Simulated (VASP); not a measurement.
# SnF4 (I4/mmm) in VASP: notebook

The runs below take SnF4 through single point, with r2SCAN.

Everything below comes from runs of VASP 6.6.1. Logs are shortened: lines on timing, memory, paths and dates and some standing lists are left out, and cuts for length are marked.

**1. The cell of the first run**

The structure is tetragonal, space group I4/mmm (No. 139). The conventional cell has a = 4.050 Å, b = 4.050 Å, c = 7.930 Å, α = 90.00°, β = 90.00°, γ = 90.00°. Sn (site symmetry 4/mmm) has 6 F at 1.88 to 2.02 Å within 2.5 Å. Within 2.5 Å of F (site symmetry 4mm) lie 1 Sn at 1.88 Å. Within 3.0 Å of F (site symmetry mmm) lie 2 Sn at 2.02 Å and 12 F at 2.76 to 2.91 Å.

**2. Single point, r2SCAN**

File POSCAR:

```
SnF4
1.0
   -2.0250000000      2.0250000000      3.9650000000
    2.0250000000     -2.0250000000      3.9650000000
    2.0250000000      2.0250000000     -3.9650000000
Sn F
1 4
Direct
    0.0000000000      0.0000000000      0.0000000000
    0.2370000000      0.2370000000      0.0000000000
    0.7630000000      0.7630000000      0.0000000000
    0.5000000000      0.0000000000      0.5000000000
    0.0000000000      0.5000000000      0.5000000000
```

File INCAR.step1:

```
PREC = Accurate
ENCUT = 520
ISMEAR = 0
SIGMA = 0.05
LREAL = False
LASPH = True
NELM = 60
NBANDS = 29
GGA = PE
ALGO = Normal
EDIFF = 1E-4
LWAVE = True
LCHARG = False
```

File INCAR.step2:

```
PREC = Accurate
ENCUT = 520
EDIFF = 1E-7
ISMEAR = 0
SIGMA = 0.05
LREAL = False
LASPH = True
NELM = 60
ALGO = Normal
ISIF = 2
LWAVE = False
LCHARG = False
METAGGA = R2SCAN
LMIXTAU = True
NBANDS = 29
ISTART = 1
```

File KPOINTS:

```
Automatic mesh
0
Gamma
  8 8 8
```

Potentials or basis: VASP PAW PBE potentials, release 64 (Sn_d, F).

Command:

```bash
> cat potpaw_PBE.64/Sn_d/POTCAR potpaw_PBE.64/F/POTCAR > POTCAR
> cp INCAR.step1 INCAR
> mpirun -np 1 vasp_std > vasp.out
> cp INCAR.step2 INCAR
> mpirun -np 1 vasp_std > vasp.out
```

OUTCAR:

```text
PREC = Accurate
   ENCUT = 520
   EDIFF = 1E-7
   ISMEAR = 0
   LREAL = False
   LASPH = True
   NELM = 60
   ISIF = 2
   METAGGA = R2SCAN
   ISTART = 1

 ion  position               nearest neighbor table
   1  0.000  0.000  0.000-   2 1.88   3 1.88   4 2.02   5 2.02   5 2.02   4 2.02
   2  0.237  0.237  0.000-   1 1.88
   3  0.763  0.763  0.000-   1 1.88
   4  0.500  0.000  0.500-   1 2.02   1 2.02
   5  0.000  0.500  0.500-   1 2.02   1 2.02

  LATTYP: Found a body centered tetragonal cell.
 ALAT       =     4.0500000000
 C/A-ratio  =     1.9580246914

  Lattice vectors:

 A1 = (  -2.0250000000,   2.0250000000,   3.9650000000)
 A2 = (   2.0250000000,  -2.0250000000,   3.9650000000)
 A3 = (   2.0250000000,   2.0250000000,  -3.9650000000)

Analysis of symmetry for initial positions (statically):
=====================================================================
 Subroutine PRICEL returns:
 Original cell was already a primitive cell.

 Routine SETGRP: Setting up the symmetry group for a
 body centered tetragonal supercell.

 Subroutine GETGRP returns: Found 16 space group operations
 (whereof 16 operations were pure point group operations)
 out of a pool of 16 trial point group operations.

The static configuration has the point symmetry D_4h.

Analysis of symmetry for dynamics (positions and initial velocities):
=====================================================================
 Subroutine PRICEL returns:
 Original cell was already a primitive cell.

 Routine SETGRP: Setting up the symmetry group for a
 body centered tetragonal supercell.

 Subroutine GETGRP returns: Found 16 space group operations
 (whereof 16 operations were pure point group operations)
 out of a pool of 16 trial point group operations.

The dynamic configuration has the point symmetry D_4h.

 Subroutine INISYM returns: Found 16 space group operations
 (whereof 16 operations are pure point group operations),
 and found     1 'primitive' translations

----------------------------------------------------------------------------------------

                                     Primitive cell

  volume of cell :      65.0359

  direct lattice vectors                    reciprocal lattice vectors
    -2.025000000  2.025000000  3.965000000     0.000000000  0.246913580  0.126103405
     2.025000000 -2.025000000  3.965000000     0.246913580  0.000000000  0.126103405
     2.025000000  2.025000000 -3.965000000     0.246913580  0.246913580  0.000000000

  length of vectors
     4.891060723  4.891060723  4.891060723     0.277251483  0.277251483  0.349188534

  position of ions in fractional coordinates (direct lattice)
     0.000000000  0.000000000  0.000000000
     0.237000000  0.237000000  0.000000000
     0.763000000  0.763000000  0.000000000
     0.500000000  0.000000000  0.500000000
     0.000000000  0.500000000  0.500000000

  ion indices of the primitive-cell ions
   primitive index   ion index
                 1           1
                 2           2
                 3           3
                 4           4
                 5           5

----------------------------------------------------------------------------------------

 KPOINTS: Automatic mesh

Automatic generation of k-mesh.
 Grid dimensions read from file:
 generate k-points for:    8    8    8

 Generating k-lattice:

  Cartesian coordinates                     Fractional coordinates (reciprocal lattice)
     0.000000000  0.030864198  0.015762926     0.125000000  0.000000000 -0.000000000
     0.030864198  0.000000000  0.015762926     0.000000000  0.125000000 -0.000000000
     0.030864198  0.030864198  0.000000000     0.000000000  0.000000000  0.125000000

  Length of vectors
     0.034656435  0.034656435  0.043648567

  Shift w.r.t. Gamma in fractional coordinates (k-lattice)
     0.000000000  0.000000000  0.000000000

 Subroutine IBZKPT returns following result:
 ===========================================

 Found     59 irreducible k-points:

 Following reciprocal coordinates:
            Coordinates               Weight
  0.000000  0.000000  0.000000      1.000000
  0.125000 -0.000000  0.000000      8.000000
  0.250000 -0.000000  0.000000      8.000000
  0.375000  0.000000  0.000000      8.000000
  0.500000 -0.000000  0.000000      4.000000
  0.125000  0.125000  0.000000      8.000000
[... 16 lines left out ...]
  0.250000  0.125000  0.125000     16.000000
  0.375000  0.125000  0.125000      8.000000
 [... further k-points ...]
   k-points           NKPTS =     59   k-points in BZ     NKDIM =     59   number of bands    NBANDS=     29
   number of dos      NEDOS =    301   number of ions     NIONS =      5
   total plane-waves  NPLWV =  46656
   dimension x,y,z NGX =    36 NGY =   36 NGZ =   36
   dimension x,y,z NGXF=    72 NGYF=   72 NGZF=   72
   ions per type =               1   4
   NGX,Y,Z   is equivalent  to a cutoff of  12.24, 12.24, 12.24 a.u.
   NGXF,Y,Z  is equivalent  to a cutoff of  24.47, 24.47, 24.47 a.u.
 SYSTEM =  unknown system
   PREC   = accura    normal or accurate (medium, high low for compatibility)
   ISTART =      1    job   : 0-new  1-cont  2-samecut
   ICHARG =      0    charge: 1-file 2-atom 10-const
   ISPIN  =      1    spin polarized calculation?
   LNONCOLLINEAR =      F non collinear calculations
   LSORBIT =      F    spin-orbit coupling
   LASPH  =      T    aspherical Exc in radial PAW
   ENCUT  =  520.0 eV  38.22 Ry    6.18 a.u.   9.09  9.09  9.09*2*pi/ulx,y,z
   NELM   =     60;   NELMIN=  2; NELMDL=  0     # of ELM steps
   EDIFF  = 0.1E-06   stopping-criterion for ELM
   LREAL  =      F    real-space projection
   EDIFFG = 0.1E-05   stopping-criterion for IOM
   NSW    =      0    number of steps for IOM
   IBRION =     -1    ionic relax: 0-MD 1-quasi-New 2-CG
   NFREE  =      0    steps in history (QN), initial steepest desc. (CG)
   ISIF   =      2    stress and relaxation
   ISYM   =      2    0-nonsym 1-usesym 2-fastsym
   POTIM  = 0.5000    time-step for ionic-motion
   TEBEG  =    0.0;   TEEND  =   0.0 temperature during run
   PSTRESS=    0.0 pullay stress
   NELECT =      42.0000    total number of electrons
   NUPDOWN=      -1.0000    fix difference up-down
   EMIN   =  10.00;   EMAX   =-10.00  energy-range for DOS
   EFERMI =   0.00;   METHOD = LEGACY
   ISMEAR =     0;   SIGMA  =   0.05  broadening in eV -4-tet -1-fermi 0-gaus
   EFERMI_NEDOS =   21; number of points for ismear=-14 and -15
   IALGO  =     38    algorithm
   IMIX   =      4    mixing-type and parameters
     AMIX     =   0.40;   BMIX     =  1.00
     AMIX_MAG =   1.60;   BMIX_MAG =  1.00
  volume/ion in A,a.u.               =      13.01        87.78
  Fermi-wavevector in a.u.,A,eV,Ry     =   1.415056  2.674067 27.244067  2.002382
  Thomas-Fermi vector in A             =   2.536534
   LORBIT       =      0    0 simple, 1 ext, 2 COOP (PROOUT), +10 PAW based schemes
   METAGGA = R2SCAN    functional components
   LHFCALC =     F    Hartree Fock is set to
   AEXX    =    0.0000 exact exchange contribution
   IVDW    =     0    specifies the selected vdW correction
   LEPSILON=     F    determine dielectric tensor
   LRPA    =     F    only Hartree local field effects (RPA)
 non-spin polarized calculation
 Gauss-broadening in eV      SIGMA  =   0.05
  energy-cutoff  :      520.00
  volume of cell :       65.04
 maximum number of plane-waves:      1784
   NGX = 19   NGY = 19   NGZ = 19

 number of electron      42.0000026 magnetization

 Free energy of the ion-electron system (eV)
  ---------------------------------------------------
  ext. energy  EPLUGINS =         0.00000000
  ---------------------------------------------------
  free energy    TOTEN  =       -50.05849455 eV

  energy without entropy =      -50.05849455  energy(sigma->0) =      -50.05849455

 E-fermi :  -0.3401     XC(G=0): -10.3388

 val. band max:       -0.5633247818   @ k =   0.5000   0.5000   0.0000
 cond. band min:       3.7280967792   @ k =   0.0000   0.0000   0.0000
 fundamental gap:      4.2914215609
 Fermi energy:        -0.3400855717

 k-point     1 :       0.0000    0.0000    0.0000
  band No.  band energies     occupation
      1     -24.0024      2.00000
      2     -23.9602      2.00000
      3     -23.0774      2.00000
      4     -21.6066      2.00000
      5     -20.0443      2.00000
      6     -19.8758      2.00000
[... 21 lines left out ...]
     28      16.4920      0.00000
     29      16.7310      0.00000

 k-point     2 :       0.1250   -0.0000    0.0000
  band No.  band energies     occupation
      1     -23.9865      2.00000
      2     -23.8976      2.00000
      3     -23.0620      2.00000
      4     -21.6270      2.00000
      5     -20.0471      2.00000
      6     -19.8783      2.00000
[... 21 lines left out ...]
     28      16.3300      0.00000
     29      16.7838      0.00000

 k-point     3 :       0.2500   -0.0000    0.0000
  band No.  band energies     occupation
      1     -23.9813      2.00000
      2     -23.6960      2.00000
      3     -23.0234      2.00000
      4     -21.6789      2.00000
      5     -20.0538      2.00000
      6     -19.8846      2.00000
[... 21 lines left out ...]
     28      16.3872      0.00000
     29      16.9153      0.00000

 k-point     4 :       0.3750    0.0000    0.0000
  band No.  band energies     occupation
      1     -23.9796      2.00000
      2     -23.4557      2.00000
      3     -22.9825      2.00000
      4     -21.7351      2.00000
      5     -20.0605      2.00000
      6     -19.8913      2.00000
[... 21 lines left out ...]
     28      16.7698      0.00000
     29      17.0553      0.00000

 k-point     5 :       0.5000   -0.0000    0.0000
  band No.  band energies     occupation
      1     -23.9791      2.00000
      2     -23.3402      2.00000
      3     -22.9660      2.00000
      4     -21.7596      2.00000
      5     -20.0632      2.00000
      6     -19.8988      2.00000
[... 21 lines left out ...]
     28      17.1083      0.00000
     29      17.1148      0.00000
[... 510 lines left out ...]
     28      16.6265      0.00000
     29      16.8191      0.00000

 k-point    22 :       0.1250    0.1250    0.1250
  band No.  band energies     occupation
      1     -23.7174      2.00000
      2     -23.6731      2.00000
      3     -23.0071      2.00000
      4     -21.7025      2.00000
      5     -20.0635      2.00000
      6     -19.8853      2.00000
[... 21 lines left out ...]
     28      16.0701      0.00000
     29      17.1368      0.00000

 k-point    23 :       0.2500    0.1250    0.1250
  band No.  band energies     occupation
      1     -23.6962      2.00000
      2     -23.4514      2.00000
      3     -22.9783      2.00000
      4     -21.7420      2.00000
      5     -20.0702      2.00000
      6     -19.9463      2.00000
[... 21 lines left out ...]
     28      16.2131      0.00000
     29      17.3773      0.00000

 k-point    24 :       0.3750    0.1250    0.1250
  band No.  band energies     occupation
      1     -23.6954      2.00000
      2     -23.3348      2.00000
      3     -22.9679      2.00000
      4     -21.7593      2.00000
      5     -20.0942      2.00000
      6     -20.0730      2.00000
[... 21 lines left out ...]
     28      16.4588      0.00000
     29      17.3761      0.00000

 [... further k-points ...]
[... 5 lines left out ...]
  --------------------------------------------------------------------------------------
  -------------------------------------------------------------------------------------
  Total        1.1289089      1.1289089      1.7472597      0.0000000      0.0000000      0.0000000
  in kB       27.8109765     27.8109765     43.0442154      0.0000000      0.0000000      0.0000000
  external PRESSURE =      32.8887228 kB  Pullay stress =       0.0000000 kB

 VOLUME and BASIS-vectors are now :
 -----------------------------------------------------------------------------
  energy-cutoff  :      520.00
  volume of cell :       65.04
      direct lattice vectors                 reciprocal lattice vectors
    -2.025000000  2.025000000  3.965000000     0.000000000  0.246913580  0.126103405
     2.025000000 -2.025000000  3.965000000     0.246913580  0.000000000  0.126103405
     2.025000000  2.025000000 -3.965000000     0.246913580  0.246913580  0.000000000

 POSITION                                       TOTAL-FORCE (eV/Angst)
 -----------------------------------------------------------------------------------
      0.00000      0.00000      0.00000        -0.000000     -0.000000      0.000000
      0.00000      0.00000      1.87941        -0.000000     -0.000000      0.564896
      0.00000      0.00000      6.05059         0.000000      0.000000     -0.564896
      0.00000      2.02500      0.00000        -0.000000     -0.000000     -0.000000
      2.02500      0.00000      0.00000        -0.000000     -0.000000     -0.000000
 -----------------------------------------------------------------------------------
    total drift:                                0.000000      0.000000     -0.000000

  FREE ENERGIE OF THE ION-ELECTRON SYSTEM (eV)
  ---------------------------------------------------
  free  energy   TOTEN  =       -50.0584945455 eV

  energy  without entropy=      -50.0584945455  energy(sigma->0) =      -50.05849455
```

Run time: 3.3 min. Hardware: 1 thread of Intel Xeon 6975P-C (Granite Rapids), shared host; peak memory 0.27 GiB.

Results:

- Free energy: -50.0585 eV
- Pressure: 3.3 GPa
- Largest force: 0.565 eV/Å
- Band gap on the k mesh: 4.29 eV (least direct gap 4.53 eV)

Forces in eV/Å, atoms in the order of the input:
```
Sn   0.000  0.000  0.000
F    0.000  0.000  0.565
F    0.000  0.000 -0.565
F    0.000  0.000  0.000
F    0.000  0.000  0.000
```

Levels at points of the mesh, in eV from the valence-band top:
```tsv
k point	band 17	band 18	band 19	band 20	band 21	band 22	band 23	band 24	band 25	band 26
(0.00, 0.00, 0.00)	-1.26	-1.22	-1.22	-0.24	-0.24	4.29	12.62	13.96	13.96	15.32
(0.50, 0.00, 0.00)	-1.22	-0.82	-0.76	-0.64	-0.51	7.05	10.46	13.05	13.52	15.07
(0.50, 0.50, 0.00)	-1.56	-0.90	-0.66	-0.28	0.00	8.92	9.89	10.49	12.36	14.95
(0.50, 0.50, 0.50)	-2.06	-1.06	-1.06	-0.16	-0.16	5.53	11.42	13.44	14.49	14.49
```

Caveat: the cell stands under pressure; the PAW data sets were made with another functional, which shifts forces and pressure a little; spin-orbit coupling is left out, which moves the levels of the heavy elements.

**3. Single point, r2SCAN**

POSCAR is that of step 2.

File INCAR.step1:

```
ALGO = Normal ; EDIFF = 1E-4
ENCUT = 520 ; GGA = PE
ISMEAR = 0 ; LASPH = T
LCHARG = F ; LREAL = F
LWAVE = T ; NBANDS = 29
NELM = 60 ; PREC = Accurate
SIGMA = 0.05
```

File INCAR.step2:

```
ALGO = Normal ; EDIFF = 1E-6
ENCUT = 520 ; ISIF = 2
ISMEAR = 0 ; ISTART = 1
LASPH = T ; LCHARG = F
LMIXTAU = T ; LREAL = F
LWAVE = F ; METAGGA = R2SCAN
NBANDS = 29 ; NELM = 60
PREC = Accurate ; SIGMA = 0.05
```

File KPOINTS:

```
k-points
0
Gamma
  10 10 10
```

Potentials or basis: VASP PAW PBE potentials, release 64 (Sn_d, F).

Command:

```bash
> cat potpaw_PBE.64/Sn_d/POTCAR potpaw_PBE.64/F/POTCAR > POTCAR
> cp INCAR.step1 INCAR
> mpirun -np 1 vasp_std > vasp.out
> cp INCAR.step2 INCAR
> mpirun -np 1 vasp_std > vasp.out
```

It took 5.1 min on 1 thread of Intel Xeon 6975P-C (Granite Rapids), shared host; peak memory 0.32 GiB.

The run converged. Its results:

```yaml
Free_energy: -50.0585 eV
Pressure: 3.3 GPa
Largest_force: 0.565 eV/Å
Band_gap_on_the_k_mesh: 4.29 eV (least direct gap 4.53 eV)
```

Forces on the atoms (eV/Å):
```
Sn   0.000  0.000  0.000
F    0.000  0.000  0.565
F    0.000  0.000 -0.565
F    0.000  0.000  0.000
F    0.000  0.000  0.000
```

Stress tensor (GPa, compression positive):
```
2.79 0.00 0.00
0.00 2.79 0.00
0.00 0.00 4.32
```

Levels at points of the mesh, in eV from the valence-band top:
```tsv
k point	band 17	band 18	band 19	band 20	band 21	band 22	band 23	band 24	band 25	band 26
(0.00, 0.00, 0.00)	-1.26	-1.22	-1.22	-0.24	-0.24	4.29	12.62	13.96	13.96	15.32
(0.50, 0.00, 0.00)	-1.22	-0.82	-0.76	-0.64	-0.51	7.05	10.46	13.05	13.52	15.07
(0.50, 0.50, 0.00)	-1.56	-0.90	-0.66	-0.28	0.00	8.92	9.89	10.49	12.36	14.95
(0.50, 0.50, 0.50)	-2.06	-1.06	-1.06	-0.16	-0.16	5.53	11.42	13.44	14.49	14.50
```

Caveat: the cell stands under pressure; the PAW data sets were made with another functional, which shifts forces and pressure a little; spin-orbit coupling is left out, which moves the levels of the heavy elements.
